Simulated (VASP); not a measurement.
# LaIn (Pm-3m) in VASP: single point with PBEsol

Aim: the single point of LaIn with PBEsol.

All numbers are computed with VASP 6.6.1; they aren't measurements. Logs are shortened: lines on timing, memory, paths and dates and some standing lists are left out, and cuts for length are marked.

## Step 1: The cell of the first run

Symmetry: Pm-3m, No. 221, cubic system. Conventional cell: a = 3.954 Å, b = 3.954 Å, c = 3.954 Å, α = 90.00°, β = 90.00°, γ = 90.00°. Within 4.5 Å of La (site symmetry m-3m) lie 8 In at 3.42 Å and 6 La at 3.95 Å. In (site symmetry m-3m) has 8 La at 3.42 Å and 6 In at 3.95 Å within 4.5 Å.

## Step 2: Single point, PBEsol

Input file INCAR:

```
  PREC = Accurate
  ENCUT = 500
  EDIFF = 1E-6
  ISMEAR = -1
  SIGMA = 0.0544
  LREAL = False
  LASPH = True
  NELM = 200
  ALGO = Normal
  ISIF = 2
  LWAVE = False
  LCHARG = True
  GGA = PS
  LELF = True
  LVHAR = True
  NBANDS = 19
  GGA_COMPAT = False
  LMAXMIX = 6
```

Input file KPOINTS:

```
Automatic mesh
0
Gamma
  8 8 8
```

Input file POSCAR:

```
LaIn
1.0
    3.9540772400      0.0000000000      0.0000000000
    0.0000000000      3.9540772400      0.0000000000
    0.0000000000      0.0000000000      3.9540772400
La In
1 1
Direct
    0.5000000000      0.5000000000      0.5000000000
    0.0000000000      0.0000000000      0.0000000000
```

Potentials or basis: VASP PAW PBE potentials, release 64 (La, In_d).

The run is started by

```sh
> cat potpaw_PBE.64/La/POTCAR potpaw_PBE.64/In_d/POTCAR > POTCAR
> mpirun -np 1 vasp_std > vasp.out
```

OUTCAR:

```text
PREC = Accurate
   ENCUT = 500
   EDIFF = 1E-6
   ISMEAR = -1
   LREAL = False
   LASPH = True
   NELM = 200
   ISIF = 2
   GGA = PS

 ion  position               nearest neighbor table
   1  0.500  0.500  0.500-   2 3.42   2 3.42   2 3.42   2 3.42   2 3.42   2 3.42   2 3.42   2 3.42

   2  0.000  0.000  0.000-   1 3.42   1 3.42   1 3.42   1 3.42   1 3.42   1 3.42   1 3.42   1 3.42

  LATTYP: Found a simple cubic cell.
 ALAT       =     3.9540772400

  Lattice vectors:

 A1 = (   3.9540772400,   0.0000000000,   0.0000000000)
 A2 = (   0.0000000000,   3.9540772400,   0.0000000000)
 A3 = (   0.0000000000,   0.0000000000,   3.9540772400)

Analysis of symmetry for initial positions (statically):
=====================================================================
 Subroutine PRICEL returns:
 Original cell was already a primitive cell.

 Routine SETGRP: Setting up the symmetry group for a
 simple cubic supercell.

 Subroutine GETGRP returns: Found 48 space group operations
 (whereof 48 operations were pure point group operations)
 out of a pool of 48 trial point group operations.

The static configuration has the point symmetry O_h .

Analysis of symmetry for dynamics (positions and initial velocities):
=====================================================================
 Subroutine PRICEL returns:
 Original cell was already a primitive cell.

 Routine SETGRP: Setting up the symmetry group for a
 simple cubic supercell.

 Subroutine GETGRP returns: Found 48 space group operations
 (whereof 48 operations were pure point group operations)
 out of a pool of 48 trial point group operations.

The dynamic configuration has the point symmetry O_h .

 Subroutine INISYM returns: Found 48 space group operations
 (whereof 48 operations are pure point group operations),
 and found     1 'primitive' translations

----------------------------------------------------------------------------------------

                                     Primitive cell

  volume of cell :      61.8209

  direct lattice vectors                    reciprocal lattice vectors
     3.954077240  0.000000000  0.000000000     0.252903507  0.000000000  0.000000000
     0.000000000  3.954077240  0.000000000     0.000000000  0.252903507  0.000000000
     0.000000000  0.000000000  3.954077240     0.000000000  0.000000000  0.252903507

  length of vectors
     3.954077240  3.954077240  3.954077240     0.252903507  0.252903507  0.252903507

  position of ions in fractional coordinates (direct lattice)
     0.500000000  0.500000000  0.500000000
     0.000000000  0.000000000  0.000000000

  ion indices of the primitive-cell ions
   primitive index   ion index
                 1           1
                 2           2

----------------------------------------------------------------------------------------

 KPOINTS: Automatic mesh

Automatic generation of k-mesh.
 Grid dimensions read from file:
 generate k-points for:    8    8    8

 Generating k-lattice:

  Cartesian coordinates                     Fractional coordinates (reciprocal lattice)
     0.031612938  0.000000000  0.000000000     0.125000000  0.000000000  0.000000000
     0.000000000  0.031612938  0.000000000     0.000000000  0.125000000  0.000000000
     0.000000000  0.000000000  0.031612938     0.000000000  0.000000000  0.125000000

  Length of vectors
     0.031612938  0.031612938  0.031612938

  Shift w.r.t. Gamma in fractional coordinates (k-lattice)
     0.000000000  0.000000000  0.000000000

 Subroutine IBZKPT returns following result:
 ===========================================

 Found     35 irreducible k-points:

 Following reciprocal coordinates:
            Coordinates               Weight
  0.000000  0.000000  0.000000      1.000000
  0.125000  0.000000  0.000000      6.000000
  0.250000  0.000000  0.000000      6.000000
  0.375000  0.000000  0.000000      6.000000
  0.500000  0.000000  0.000000      3.000000
  0.125000  0.125000  0.000000     12.000000
[... 16 lines left out ...]
  0.375000  0.375000  0.125000     24.000000
  0.500000  0.375000  0.125000     24.000000
 [... further k-points ...]
   k-points           NKPTS =     35   k-points in BZ     NKDIM =     35   number of bands    NBANDS=     19
   number of dos      NEDOS =    301   number of ions     NIONS =      2
   total plane-waves  NPLWV =  27000
   dimension x,y,z NGX =    30 NGY =   30 NGZ =   30
   dimension x,y,z NGXF=    60 NGYF=   60 NGZF=   60
   ions per type =               1   1
   NGX,Y,Z   is equivalent  to a cutoff of  12.61, 12.61, 12.61 a.u.
   NGXF,Y,Z  is equivalent  to a cutoff of  25.23, 25.23, 25.23 a.u.
 SYSTEM =  unknown system
   PREC   = accura    normal or accurate (medium, high low for compatibility)
   ISTART =      0    job   : 0-new  1-cont  2-samecut
   ICHARG =      2    charge: 1-file 2-atom 10-const
   ISPIN  =      1    spin polarized calculation?
   LNONCOLLINEAR =      F non collinear calculations
   LSORBIT =      F    spin-orbit coupling
   LASPH  =      T    aspherical Exc in radial PAW
   ENCUT  =  500.0 eV  36.75 Ry    6.06 a.u.   7.21  7.21  7.21*2*pi/ulx,y,z
   NELM   =    200;   NELMIN=  2; NELMDL= -5     # of ELM steps
   EDIFF  = 0.1E-05   stopping-criterion for ELM
   LREAL  =      F    real-space projection
   EDIFFG = 0.1E-04   stopping-criterion for IOM
   NSW    =      0    number of steps for IOM
   IBRION =     -1    ionic relax: 0-MD 1-quasi-New 2-CG
   NFREE  =      0    steps in history (QN), initial steepest desc. (CG)
   ISIF   =      2    stress and relaxation
   ISYM   =      2    0-nonsym 1-usesym 2-fastsym
   POTIM  = 0.5000    time-step for ionic-motion
   TEBEG  =    0.0;   TEEND  =   0.0 temperature during run
   PSTRESS=    0.0 pullay stress
   NELECT =      24.0000    total number of electrons
   NUPDOWN=      -1.0000    fix difference up-down
   EMIN   =  10.00;   EMAX   =-10.00  energy-range for DOS
   EFERMI =   0.00;   METHOD = LEGACY
   ISMEAR =    -1;   SIGMA  =   0.05  broadening in eV -4-tet -1-fermi 0-gaus
   EFERMI_NEDOS =   21; number of points for ismear=-14 and -15
   IALGO  =     38    algorithm
   IMIX   =      4    mixing-type and parameters
     AMIX     =   0.40;   BMIX     =  1.00
     AMIX_MAG =   1.60;   BMIX_MAG =  1.00
  volume/ion in A,a.u.               =      30.91       208.59
  Fermi-wavevector in a.u.,A,eV,Ry     =   1.194263  2.256830 19.405512  1.426265
  Thomas-Fermi vector in A             =   2.330258
   LORBIT       =      0    0 simple, 1 ext, 2 COOP (PROOUT), +10 PAW based schemes
   GGA     = PS    functional components
   LHFCALC =     F    Hartree Fock is set to
   AEXX    =    0.0000 exact exchange contribution
   IVDW    =     0    specifies the selected vdW correction
   LEPSILON=     F    determine dielectric tensor
   LRPA    =     F    only Hartree local field effects (RPA)
 non-spin polarized calculation
  energy-cutoff  :      500.00
  volume of cell :       61.82
 maximum number of plane-waves:      1596
 NGX is ok and might be reduce to    30
   NGX = 15   NGY = 15   NGZ = 15

 number of electron      24.0000016 magnetization

 Free energy of the ion-electron system (eV)
  ---------------------------------------------------
  ext. energy  EPLUGINS =         0.00000000
  ---------------------------------------------------
  free energy    TOTEN  =        -9.38001735 eV

  energy without entropy =       -9.36930806  energy(sigma->0) =       -9.37466271

 E-fermi :   7.7206     XC(G=0): -10.0844

 val. band max:        7.6802281603   @ k =   0.3750   0.0000   0.0000
 cond. band min:       7.7249486861   @ k =   0.3750   0.1250   0.0000
 fundamental gap:      0.0447205258
 Fermi energy:         7.7205548453

 k-point     1 :       0.0000    0.0000    0.0000
  band No.  band energies     occupation
      1     -25.1796      2.00000
      2      -8.6628      2.00000
      3      -8.6628      2.00000
      4      -8.6628      2.00000
      5      -6.3690      2.00000
      6      -6.3690      2.00000
[... 11 lines left out ...]
     18       9.5198      0.00000
     19       9.7082      0.00000

 k-point     2 :       0.1250    0.0000    0.0000
  band No.  band energies     occupation
      1     -25.1741      2.00000
      2      -8.7510      2.00000
      3      -8.6610      2.00000
      4      -8.6610      2.00000
      5      -6.3678      2.00000
      6      -6.3534      2.00000
[... 11 lines left out ...]
     18       9.5252      0.00000
     19       9.7020      0.00000

 k-point     3 :       0.2500    0.0000    0.0000
  band No.  band energies     occupation
      1     -25.1610      2.00000
      2      -8.9543      2.00000
      3      -8.6566      2.00000
      4      -8.6566      2.00000
      5      -6.3647      2.00000
      6      -6.3260      2.00000
[... 11 lines left out ...]
     18       9.5439      0.00000
     19       9.6875      0.00000

 k-point     4 :       0.3750    0.0000    0.0000
  band No.  band energies     occupation
      1     -25.1478      2.00000
      2      -9.1459      2.00000
      3      -8.6523      2.00000
      4      -8.6523      2.00000
      5      -6.3616      2.00000
      6      -6.3245      2.00000
[... 11 lines left out ...]
     18       9.5660      0.00000
     19       9.6734      0.00000

 k-point     5 :       0.5000    0.0000    0.0000
  band No.  band energies     occupation
      1     -25.1423      2.00000
      2      -9.2223      2.00000
      3      -8.6505      2.00000
      4      -8.6505      2.00000
      5      -6.3603      2.00000
      6      -6.3238      2.00000
[... 11 lines left out ...]
     18       9.5752      0.00000
     19       9.6678      0.00000

 k-point     6 :       0.1250    0.1250    0.0000
  band No.  band energies     occupation
      1     -25.1688      2.00000
      2      -8.7596      2.00000
      3      -8.7329      2.00000
      4      -8.6575      2.00000
      5      -6.3602      2.00000
      6      -6.3456      2.00000
[... 11 lines left out ...]
     18       9.5378      0.00000
     19       9.6954      0.00000

 k-point     7 :       0.2500    0.1250    0.0000
  band No.  band energies     occupation
      1     -25.1558      2.00000
      2      -8.9452      2.00000
      3      -8.7334      2.00000
      4      -8.6493      2.00000
      5      -6.3558      2.00000
      6      -6.3338      2.00000
[... 11 lines left out ...]
     18       9.5529      0.00000
     19       9.6823      0.00000

 k-point     8 :       0.3750    0.1250    0.0000
  band No.  band energies     occupation
      1     -25.1427      2.00000
      2      -9.1310      2.00000
      3      -8.7236      2.00000
      4      -8.6412      2.00000
      5      -6.3531      2.00000
      6      -6.3309      2.00000
[... 256 lines left out ...]
 k-point    20 :       0.2500    0.2500    0.1250
  band No.  band energies     occupation
      1     -25.1379      2.00000
      2      -8.9287      2.00000
      3      -8.8910      2.00000
      4      -8.7090      2.00000
      5      -6.3379      2.00000
      6      -6.3359      2.00000
[... 11 lines left out ...]
     18       9.6525      0.00000
     19       9.6564      0.00000

 k-point    21 :       0.3750    0.2500    0.1250
  band No.  band energies     occupation
      1     -25.1252      2.00000
      2      -9.0849      2.00000
      3      -8.8852      2.00000
      4      -8.6902      2.00000
      5      -6.3536      2.00000
      6      -6.3370      2.00000
[... 11 lines left out ...]
     18       9.6570      0.00000
     19       9.7408      0.00000

 k-point    22 :       0.5000    0.2500    0.1250
  band No.  band energies     occupation
      1     -25.1199      2.00000
      2      -9.1541      2.00000
      3      -8.8765      2.00000
      4      -8.6820      2.00000
      5      -6.3603      2.00000
      6      -6.3383      2.00000
[... 11 lines left out ...]
     18       9.6594      0.00000
     19       9.7986      0.00000

 k-point    23 :       0.3750    0.3750    0.1250
  band No.  band energies     occupation
      1     -25.1127      2.00000
      2      -9.0598      2.00000
      3      -9.0418      2.00000
      4      -8.6664      2.00000
      5      -6.3654      2.00000
      6      -6.3424      2.00000
[... 11 lines left out ...]
     18       9.7113      0.00000
     19       9.7896      0.00000

 k-point    24 :       0.5000    0.3750    0.1250
  band No.  band energies     occupation
      1     -25.1076      2.00000
      2      -9.1173      2.00000
      3      -9.0370      2.00000
      4      -8.6563      2.00000
      5      -6.3687      2.00000
      6      -6.3435      2.00000
[... 11 lines left out ...]
     18       9.7238      0.00000
     19       9.8190      0.00000

 [... further k-points ...]

------------------------ aborting loop because EDIFF is reached ----------------------------------------

  FORCE on cell =-STRESS in cart. coord.  units (eV):
  Direction    XX          YY          ZZ          XY          YZ          ZX
  --------------------------------------------------------------------------------------
  -------------------------------------------------------------------------------------
  Total       -0.8911660     -0.8911660     -0.8911660      0.0000000      0.0000000     -0.0000000
  in kB      -23.0958402    -23.0958402    -23.0958402      0.0000000      0.0000000     -0.0000000
  external PRESSURE =     -23.0958402 kB  Pullay stress =       0.0000000 kB

 VOLUME and BASIS-vectors are now :
 -----------------------------------------------------------------------------
  energy-cutoff  :      500.00
  volume of cell :       61.82
      direct lattice vectors                 reciprocal lattice vectors
     3.954077240  0.000000000  0.000000000     0.252903507  0.000000000  0.000000000
     0.000000000  3.954077240  0.000000000     0.000000000  0.252903507  0.000000000
     0.000000000  0.000000000  3.954077240     0.000000000  0.000000000  0.252903507

 POSITION                                       TOTAL-FORCE (eV/Angst)
 -----------------------------------------------------------------------------------
      1.97704      1.97704      1.97704         0.000000      0.000000      0.000000
      0.00000      0.00000      0.00000         0.000000      0.000000      0.000000
 -----------------------------------------------------------------------------------
    total drift:                               -0.000000     -0.000000     -0.000000

  FREE ENERGIE OF THE ION-ELECTRON SYSTEM (eV)
  ---------------------------------------------------
  free  energy   TOTEN  =        -9.3800173518 eV

  energy  without entropy=       -9.3693080625  energy(sigma->0) =       -9.37466271
```

Run time: 31 s. Hardware: 1 thread of AMD EPYC 7R13 (Zen 3), shared host; peak memory 0.17 GiB.

What came out:

* Free energy: -9.3800 eV
* Pressure: -2.3 GPa
* Band gap on the k mesh: zero (bands 12 and 13 overlap by 2.61 eV)

Caveat: the PAW data sets were made with another functional, which shifts forces and pressure a little; spin-orbit coupling is left out, which moves the levels of the heavy elements.

The gap in the log of VASP goes by the Fermi energy; the results here count the filled bands.